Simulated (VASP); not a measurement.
# RbMoO3 (Pm-3m) in VASP: notebook, part 2 of 2

VASP 6.6.1.

## (5) Single point, PBEsol

This run uses another cell than the first one, of 13.85 Å³/atom.

The input, INCAR:

```
PREC = Accurate ; ENCUT = 600
EDIFF = 1E-6 ; ISMEAR = 1
SIGMA = 0.1 ; LREAL = False
LASPH = True ; NELM = 120
ALGO = Normal ; ISIF = 2
LWAVE = False ; LCHARG = False
GGA = PS ; NBANDS = 28
GGA_COMPAT = False
```

The input, KPOINTS:

```
regular mesh
0
Gamma
  6 6 6
```

The input, POSCAR:

```
RbMoO3
1.0
    4.1062529978      0.0000000000      0.0000000000
    0.0000000000      4.1062529978      0.0000000000
    0.0000000000      0.0000000000      4.1062529978
Rb Mo O
1 1 3
Direct
    0.5000000000      0.5000000000      0.5000000000
    0.0000000000      0.0000000000      0.0000000000
    0.5000000000      0.0000000000      0.0000000000
    0.0000000000      0.5000000000      0.0000000000
    0.0000000000      0.0000000000      0.5000000000
```

Potentials or basis: VASP PAW PBE potentials, release 64 (Rb_sv, Mo_sv, O).

Run with:

```console
> cat potpaw_PBE.64/Rb_sv/POTCAR potpaw_PBE.64/Mo_sv/POTCAR potpaw_PBE.64/O/POTCAR > POTCAR
> mpirun -np 1 vasp_std > vasp.out
```

OUTCAR:

```text
PREC = Accurate
   ENCUT = 600
   EDIFF = 1E-6
   ISMEAR = 1
   LREAL = False
   LASPH = True
   NELM = 120
   ISIF = 2
   GGA = PS

 ion  position               nearest neighbor table
   1  0.500  0.500  0.500-   3 2.90   4 2.90   5 2.90   3 2.90   4 2.90   3 2.90   5 2.90   3 2.90
                             4 2.90   5 2.90   4 2.90   5 2.90   2 3.56   2 3.56   2 3.56   2 3.56
   2  0.000  0.000  0.000-   3 2.05   4 2.05   5 2.05   5 2.05   4 2.05   3 2.05   1 3.56   1 3.56
                             1 3.56   1 3.56   1 3.56   1 3.56   1 3.56   1 3.56
   3  0.500  0.000  0.000-   2 2.05   2 2.05   1 2.90   1 2.90   1 2.90   1 2.90
   4  0.000  0.500  0.000-   2 2.05   2 2.05   1 2.90   1 2.90   1 2.90   1 2.90
   5  0.000  0.000  0.500-   2 2.05   2 2.05   1 2.90   1 2.90   1 2.90   1 2.90

  LATTYP: Found a simple cubic cell.
 ALAT       =     4.1062529978

  Lattice vectors:

 A1 = (   4.1062529978,   0.0000000000,   0.0000000000)
 A2 = (   0.0000000000,   4.1062529978,   0.0000000000)
 A3 = (   0.0000000000,   0.0000000000,   4.1062529978)

Analysis of symmetry for initial positions (statically):
=====================================================================
 Subroutine PRICEL returns:
 Original cell was already a primitive cell.

 Routine SETGRP: Setting up the symmetry group for a
 simple cubic supercell.

 Subroutine GETGRP returns: Found 48 space group operations
 (whereof 48 operations were pure point group operations)
 out of a pool of 48 trial point group operations.

The static configuration has the point symmetry O_h .

Analysis of symmetry for dynamics (positions and initial velocities):
=====================================================================
 Subroutine PRICEL returns:
 Original cell was already a primitive cell.

 Routine SETGRP: Setting up the symmetry group for a
 simple cubic supercell.

 Subroutine GETGRP returns: Found 48 space group operations
 (whereof 48 operations were pure point group operations)
[... 125 lines left out ...]
  Fermi-wavevector in a.u.,A,eV,Ry     =   1.374750  2.597901 25.714164  1.889938
  Thomas-Fermi vector in A             =   2.500148
   LORBIT       =      0    0 simple, 1 ext, 2 COOP (PROOUT), +10 PAW based schemes
   GGA     = PS    functional components
   LHFCALC =     F    Hartree Fock is set to
   AEXX    =    0.0000 exact exchange contribution
   IVDW    =     0    specifies the selected vdW correction
   LEPSILON=     F    determine dielectric tensor
   LRPA    =     F    only Hartree local field effects (RPA)
 non-spin polarized calculation
 Methfessel and Paxton  Order N= 1 SIGMA  =   0.10
  energy-cutoff  :      600.00
  volume of cell :       69.24
 maximum number of plane-waves:      2360
 NGX is ok and might be reduce to    36
   NGX = 17   NGY = 17   NGZ = 17

 number of electron      40.9999985 magnetization

 Free energy of the ion-electron system (eV)
  ---------------------------------------------------
  ext. energy  EPLUGINS =         0.00000000
  ---------------------------------------------------
  free energy    TOTEN  =       -38.16783860 eV

  energy without entropy =      -38.16579809  energy(sigma->0) =      -38.16715843

 E-fermi :   4.0729     XC(G=0): -10.9892

 val. band max:        4.0661450717   @ k =   0.1667   0.1667   0.0000
 cond. band min:       4.1287385949   @ k =   0.3333   0.1667   0.1667
 fundamental gap:      0.0625935232
 Fermi energy:         4.0729181441

 k-point     1 :       0.0000    0.0000    0.0000
  band No.  band energies     occupation
      1     -58.6916      2.00000
      2     -32.7164      2.00000
      3     -32.7164      2.00000
      4     -32.7164      2.00000
      5     -21.0437      2.00000
      6     -14.4367      2.00000
[... 609 lines left out ...]
     27      11.1046      0.00000
     28      11.1046      0.00000

------------------------ aborting loop because EDIFF is reached ----------------------------------------

  FORCE on cell =-STRESS in cart. coord.  units (eV):
  Direction    XX          YY          ZZ          XY          YZ          ZX
  --------------------------------------------------------------------------------------
  -------------------------------------------------------------------------------------
  Total       -7.6788739     -7.6788739     -7.6788739      0.0000000      0.0000000     -0.0000000
  in kB     -177.6932801   -177.6932801   -177.6932801      0.0000000      0.0000000     -0.0000000
  external PRESSURE =    -177.6932801 kB  Pullay stress =       0.0000000 kB

 VOLUME and BASIS-vectors are now :
 -----------------------------------------------------------------------------
  energy-cutoff  :      600.00
  volume of cell :       69.24
      direct lattice vectors                 reciprocal lattice vectors
     4.106252998  0.000000000  0.000000000     0.243531025  0.000000000  0.000000000
     0.000000000  4.106252998  0.000000000     0.000000000  0.243531025  0.000000000
     0.000000000  0.000000000  4.106252998     0.000000000  0.000000000  0.243531025

 POSITION                                       TOTAL-FORCE (eV/Angst)
 -----------------------------------------------------------------------------------
      2.05313      2.05313      2.05313         0.000000      0.000000      0.000000
      0.00000      0.00000      0.00000         0.000000      0.000000      0.000000
      2.05313      0.00000      0.00000         0.000000      0.000000      0.000000
      0.00000      2.05313      0.00000         0.000000      0.000000      0.000000
      0.00000      0.00000      2.05313         0.000000      0.000000      0.000000
 -----------------------------------------------------------------------------------
    total drift:                                0.000000      0.000000     -0.000000

  FREE ENERGIE OF THE ION-ELECTRON SYSTEM (eV)
  ---------------------------------------------------
  free  energy   TOTEN  =       -38.1678385997 eV

  energy  without entropy=      -38.1657980883  energy(sigma->0) =      -38.16715843
```

OSZICAR:

```text
N       E                     dE             d eps       ncg     rms          rms(c)
DAV:   1     0.330984634024E+03    0.33098E+03   -0.23989E+04  1120   0.157E+03
DAV:   2    -0.293560600390E+02   -0.36034E+03   -0.35284E+03  1376   0.387E+02
DAV:   3    -0.467213804029E+02   -0.17365E+02   -0.17219E+02  1408   0.844E+01
DAV:   4    -0.472717231707E+02   -0.55034E+00   -0.54912E+00  1664   0.100E+01
DAV:   5    -0.472787518201E+02   -0.70286E-02   -0.70278E-02  1380   0.105E+00    0.345E+01
DAV:   6    -0.396887369299E+02    0.75900E+01   -0.50000E+01  1132   0.433E+01    0.117E+01
DAV:   7    -0.384654156842E+02    0.12233E+01   -0.95100E+00  1132   0.200E+01    0.862E+00
DAV:   8    -0.382090869999E+02    0.25633E+00   -0.14269E+00  1196   0.770E+00    0.171E+00
DAV:   9    -0.381731941934E+02    0.35893E-01   -0.67508E-02  1268   0.184E+00    0.653E-01
DAV:  10    -0.381679717344E+02    0.52225E-02   -0.25655E-02  1264   0.115E+00    0.160E-01
DAV:  11    -0.381678300421E+02    0.14169E-03   -0.15948E-03  1376   0.285E-01    0.600E-02
DAV:  12    -0.381678398403E+02   -0.97981E-05   -0.12443E-04  1336   0.666E-02    0.146E-02
DAV:  13    -0.381678379889E+02    0.18513E-05   -0.11287E-05  1324   0.230E-02    0.647E-03
DAV:  14    -0.381678385997E+02   -0.61072E-06   -0.11090E-06   800   0.767E-03
   1 F= -.38167839E+02 E0= -.38167158E+02  d E =-.204051E-02
```

It took 52 s on 1 thread of Intel Xeon 8259CL, shared host; peak memory 0.23 GiB.

What came out:

```
Free energy            : -38.1678 eV
Pressure               : -17.8 GPa
Band gap on the k mesh : zero (an odd number of electrons rules out a gap without spin polarisation)
```

Caveat: the cell stands under tension; the PAW data sets were made with another functional, which shifts forces and pressure a little; an odd number of electrons without spin polarisation forces a metal; a magnetic or distorted state may lie lower.

## (6) Single point, PBEsol

This run uses another cell than the first one, of 14.25 Å³/atom.

The input, INCAR:

```
SYSTEM = RbMoO3
  PREC = Accurate
  ENCUT = 600
  EDIFF = 1E-6
  ISMEAR = 1
  SIGMA = 0.1
  LREAL = .False.
  LASPH = .True.
  NELM = 120
  ALGO = Normal
  ISIF = 2
  LWAVE = .False.
  LCHARG = .False.
  GGA = PS
  NBANDS = 28
  GGA_COMPAT = .False.
```

The input, KPOINTS:

```
regular mesh
0
Gamma
  6 6 6
  0 0 0
```

Changes to POSCAR since step 5:

```diff
@@ -2,5 +2,5 @@
 1.0
-    4.1062529978      0.0000000000      0.0000000000
-    0.0000000000      4.1062529978      0.0000000000
-    0.0000000000      0.0000000000      4.1062529978
+    4.1453625230      0.0000000000      0.0000000000
+    0.0000000000      4.1453625230      0.0000000000
+    0.0000000000      0.0000000000      4.1453625230
 Rb Mo O
```

Potentials or basis: VASP PAW PBE potentials, release 64 (Rb_sv, Mo_sv, O).

Run with:

```console
> cat potpaw_PBE.64/Rb_sv/POTCAR potpaw_PBE.64/Mo_sv/POTCAR potpaw_PBE.64/O/POTCAR > POTCAR
> mpirun -np 1 vasp_std > vasp.out
```

It took 46 s on 1 thread of Intel Xeon 8259CL, shared host; peak memory 0.23 GiB.

It converged, with:

| Item | Value |
| --- | --- |
| Free energy | -37.9312 eV |
| Pressure | -20.7 GPa |
| Band gap on the k mesh | zero (an odd number of electrons rules out a gap without spin polarisation) |

Levels at points of the mesh, in eV from the Fermi level:
| k point | band 17 | band 18 | band 19 | band 20 | band 21 | band 22 | band 23 | band 24 |
| --- | --- | --- | --- | --- | --- | --- | --- | --- |
| (0.00, 0.00, 0.00) | -2.47 | -2.08 | -2.08 | -2.08 | -1.15 | -1.15 | -1.15 | 1.46 |
| (0.50, 0.00, 0.00) | -3.35 | -2.86 | -2.41 | -2.41 | -1.08 | 1.11 | 1.11 | 1.47 |
| (0.50, 0.50, 0.00) | -3.48 | -2.52 | -2.52 | -1.60 | 1.12 | 1.12 | 1.82 | 2.62 |
| (0.50, 0.50, 0.50) | -4.57 | -1.57 | -1.57 | -1.57 | 1.96 | 1.96 | 1.96 | 6.47 |

Caveat: the cell stands under tension; the PAW data sets were made with another functional, which shifts forces and pressure a little; an odd number of electrons without spin polarisation forces a metal; a magnetic or distorted state may lie lower.

## (7) Overview

```tsv
cell	gap on the mesh (eV)	pressure (GPa)
a = 3.984 Å, 5 atoms	none	-4.9
a = 4.026 Å, 5 atoms	none	-10.0
a = 4.066 Å, 5 atoms	none	-14.3
a = 4.106 Å, 5 atoms	none	-17.8
a = 4.145 Å, 5 atoms	none	-20.7
```

Alike in all rows: task single point; level PBEsol; potentials or basis VASP PAW PBE potentials, release 64 (Rb_sv, Mo_sv, O); no spin polarisation; k mesh 6 × 6 × 6; cutoff (eV) 600; smearing methfessel-paxton 0.1 eV.

Caveats: the cell stands under tension; the PAW data sets were made with another functional, which shifts forces and pressure a little; an odd number of electrons without spin polarisation forces a metal; a magnetic or distorted state may lie lower.

Absolute energies hang on the potentials; compare differences alone.

The gap in the log of VASP goes by the Fermi energy; the results here count the filled bands.